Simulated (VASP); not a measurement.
A run of VASP 6.6.1:

Contents of INCAR:

```
PREC = Accurate
ENCUT = 900
EDIFF = 1E-8
ISMEAR = 0
SIGMA = 0.1
LREAL = False
LASPH = True
NELM = 100
ALGO = Normal
ISIF = 2
LWAVE = False
LCHARG = False
ISPIN = 2
MAGMOM = 2 0
LORBIT = 11
LMAXMIX = 6
GGA = PE
NBANDS = 29
ADDGRID = False
```

The input KPOINTS:

```
regular mesh
0
Gamma
  17 17 17
```

Contents of POSCAR:

```
TmIn
1.0
    3.7390000000      0.0000000000      0.0000000000
    0.0000000000      3.7390000000      0.0000000000
    0.0000000000      0.0000000000      3.7390000000
Tm In
1 1
Direct
    0.5000000000      0.5000000000      0.5000000000
    0.0000000000      0.0000000000      0.0000000000
```

Potentials or basis: VASP PAW PBE potentials, release 64 (Tm, In_d).

Run with:

```bash
$ cat potpaw_PBE.64/Tm/POTCAR potpaw_PBE.64/In_d/POTCAR > POTCAR
$ mpirun -np 1 vasp_std > vasp.out
```

Hardware: 1 thread of Intel(R) Xeon(R) Platinum 8488C (Sapphire Rapids), on a shared host.

Q: Estimate the wall time of this run.

A: Run time: 24 min on 1 thread of Intel(R) Xeon(R) Platinum 8488C (Sapphire Rapids), with other jobs on the host, peak memory 1 GiB. Counts: scf iterations 23, k points 165.
